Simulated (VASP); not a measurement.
Write the native input for VASP 6.6.1 that does the following.

```yaml
Task: electric field gradients
Functional: PBE
Potentials_or_basis: VASP PAW PBE potentials, release 64 (In_d, Si, Te, O)
Cutoff: 520 eV
k_mesh: 4 × 4 × 4
Occupations: fermi-dirac, width 0.01 eV
Spin: no spin polarisation
Dipole_correction: no
Further_INCAR_settings: LREAL = Auto; ALGO = Fast; EDIFF = 1e-08; NBANDS = 93
```

The structure of In4Si4TeO13 (a cell with a defect) lies in POSCAR:

```
In4Si4TeO13
1.0
    0.0000000000      4.7065000000      4.7065000000
    4.7065000000      0.0000000000      4.7065000000
    4.7065000000      4.7065000000      0.0000000000
In Si Te O
4 4 1 13
Direct
    0.6250000000      0.6250000000      0.6250000000
    0.1250000000      0.6250000000      0.6250000000
    0.6250000000      0.6250000000      0.1250000000
    0.6250000000      0.1250000000      0.6250000000
    0.1250000000      0.1250000000      0.1250000000
    0.6250000000      0.1250000000      0.1250000000
    0.1250000000      0.1250000000      0.6250000000
    0.1250000000      0.6250000000      0.1250000000
    0.7500000000      0.7500000000      0.7500000000
    0.5000000000      0.5000000000      0.5000000000
    0.4478000000      0.0522000000      0.0522000000
    0.8022000000      0.1978000000      0.8022000000
    0.0522000000      0.4478000000      0.4478000000
    0.1978000000      0.8022000000      0.1978000000
    0.0522000000      0.4478000000      0.0522000000
    0.8022000000      0.8022000000      0.1978000000
    0.4478000000      0.0522000000      0.4478000000
    0.1978000000      0.1978000000      0.8022000000
    0.8022000000      0.1978000000      0.1978000000
    0.0522000000      0.0522000000      0.4478000000
    0.1978000000      0.8022000000      0.8022000000
    0.4478000000      0.4478000000      0.0522000000
```

These files were run (other wordings do the same):

INCAR

```
SYSTEM = In4Si4TeO13
PREC = Accurate
ENCUT = 520
EDIFF = 1E-8
ISMEAR = -1
SIGMA = 0.01
LREAL = Auto
LASPH = .TRUE.
NELM = 100
ALGO = Fast
ISIF = 2
LWAVE = .FALSE.
LCHARG = .FALSE.
GGA = PE
LEFG = .TRUE.
NBANDS = 93
```

KPOINTS

```
regular mesh
0
G
  4 4 4
  0 0 0
```

Potentials or basis: VASP PAW PBE potentials, release 64 (In_d, Si, Te, O).

The run is started by

```console
$ cat potpaw_PBE.64/In_d/POTCAR potpaw_PBE.64/Si/POTCAR potpaw_PBE.64/Te/POTCAR potpaw_PBE.64/O/POTCAR > POTCAR
$ mpirun -np 1 vasp_std > vasp.out
```

Results of the run:

The pressure is 57.1 GPa and the largest force is 18.657 eV/Å. The band gap on the k mesh is 3.10 eV, indirect (least direct gap 3.59 eV).

Caveat: the pressure on the cell as given is tens of GPa; spin-orbit coupling is left out, which moves the levels of the heavy elements.

Run time: 5 min on 1 thread of AMD EPYC 9R45 96-Core Processor (Zen 5) (shared host), peak memory 0.39 GiB.
